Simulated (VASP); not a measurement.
# Settings for LiH: optical response with local fields

LiH, Fm-3m (no. 225), 2 atoms in the cell. PBE, dielectric function with local fields from the Dyson equation; PAW potentials Li_GW, H_GW (PBE set). VASP 6.6.1.

Wanted: ε at zero frequency, electronic within 1 %; peak of the loss function within 0.4 eV.

Kernel: RPA (Hartree).

POSCAR:
```
LiH
1.0
    0.0000000000      2.0367500000      2.0367500000
    2.0367500000      0.0000000000      2.0367500000
    2.0367500000      2.0367500000      0.0000000000
Li H
1 1
Direct
    0.0000000000      0.0000000000      0.0000000000
    0.5000000000      0.5000000000      0.5000000000
```

The series start from Cutoff of the response function (eV): 100; Frequency points: 80; Bands in all (NBANDS): 33; k mesh: 6 × 6 × 6. Each series keeps the choices made before it, and each single choice may use up half of a tolerance. Times cover all steps of a run.

## Cutoff of the response function (eV)

| Cutoff of the response function (eV) | ε at zero frequency, electronic | Peak of the loss function (eV) | Time (s) |
|---|---|---|---|
| 25 | 4.629 | 15.45 | 6.5 |
| 50 | 4.214 | 15.62 | 6.1 |
| 100 | 4.21 | 15.62 | 6.5 |
| 150 | 4.209 | 15.62 | 6.2 |
| 200 (reference) | 4.209 | 15.62 | 7.0 |

Chosen: 50, the loosest value from which every tighter one stays within half of the tolerance.

## Frequency points

| Frequency points | ε at zero frequency, electronic | Peak of the loss function (eV) | Time (s) |
|---|---|---|---|
| 12 | 4.212 | 16.12 | 5.8 |
| 24 | 4.212 | 13.93 | 5.9 |
| 48 | 4.223 | 15.73 | 6.0 |
| 80 (reference) | 4.214 | 15.62 | 6.1 |

Chosen: 48.

## Bands in all (NBANDS)

| Bands in all (NBANDS) | ε at zero frequency, electronic | Peak of the loss function (eV) | Time (s) |
|---|---|---|---|
| 9 | 4.211 | 15.78 | 5.5 |
| 17 | 4.221 | 15.70 | 5.5 |
| 33 | 4.223 | 15.73 | 6.0 |
| 65 (reference) | 4.224 | 15.70 | 6.5 |

Chosen: 9.

## k mesh

| k mesh | ε at zero frequency, electronic | Peak of the loss function (eV) | Time (s) |
|---|---|---|---|
| 4 × 4 × 4 | 5.209 | 15.37 | 3.8 |
| 6 × 6 × 6 | 4.211 | 15.78 | 5.5 |
| 8 × 8 × 8 (reference) | 4.026 | 15.69 | 5.9 |

Chosen: 8 × 8 × 8; the next looser run is off by more than half of the tolerance, so convergence isn't shown beyond this value.

## All choices together

| Input | ε at zero frequency, electronic | Peak of the loss function (eV) | Time (s) |
|---|---|---|---|
| default bands, cutoff and frequencies, which give no response at all (naive) | 1 | – | 16 |
| chosen settings | 4.026 | 15.69 | 5.9 |
| reference settings throughout | 4.028 | 15.66 | 20 |

The chosen settings stay within the tolerance of the reference run, but the reference itself isn't shown to be converged in: k mesh.

## The input

INCAR.step1:
```
EDIFF    = 1E-8           # SCF threshold, eV
ENCUT    = 300            # plane-wave cutoff, eV
ISMEAR   = 0              # smearing method
KPAR     = 4            
LASPH    = T              # aspherical terms in the spheres
LCHARG   = F              # write CHGCAR
LWAVE    = T              # write WAVECAR
PREC     = Accurate       # precision mode
SIGMA    = 0.02           # smearing width, eV
```

INCAR.step2, as INCAR.step1 but for:
```
- EDIFF = 1E-8
+ ALGO = Exact
+ EDIFF = 1E-7
+ ISTART = 1
+ LOPTICS = T
+ NBANDS = 9
+ NEDOS = 2000
+ NELM = 1
```

INCAR.step3:
```
ALGO     = CHI            # electronic algorithm
CSHIFT   = 0.3          
ENCUT    = 300            # plane-wave cutoff, eV
ENCUTGW  = 50             # cutoff of the response function
ISMEAR   = 0              # smearing method
ISTART   = 1            
KPAR     = 4            
LASPH    = T              # aspherical terms in the spheres
LCHARG   = F              # write CHGCAR
LRPA     = T            
LWAVE    = F              # write WAVECAR
NBANDS   = 9              # bands
NOMEGA   = 48             # frequency points
PREC     = Accurate       # precision mode
SIGMA    = 0.02           # smearing width, eV
```

KPOINTS:
```
Automatic mesh
0
Gamma
  8 8 8
  0 0 0
```

Commands (each step's output is kept before the next begins):
```
cat potpaw_PBE.64/Li_GW/POTCAR potpaw_PBE.64/H_GW/POTCAR > POTCAR
cp INCAR.step1 INCAR
mpirun -np 4 vasp_std > vasp.out
cp INCAR.step2 INCAR
mpirun -np 4 vasp_std > vasp.out
cp INCAR.step3 INCAR
mpirun -np 4 vasp_std > vasp.out
```

Limits: The 8×8×8 mesh is coarse for a spectrum: peaks stand apart that a denser mesh merges, and ε at zero frequency can be far too high.

The chosen input took VASP 6.6.1 5.9 s on 4 cores (Intel Xeon 6975P-C (Granite Rapids)), a shared host.
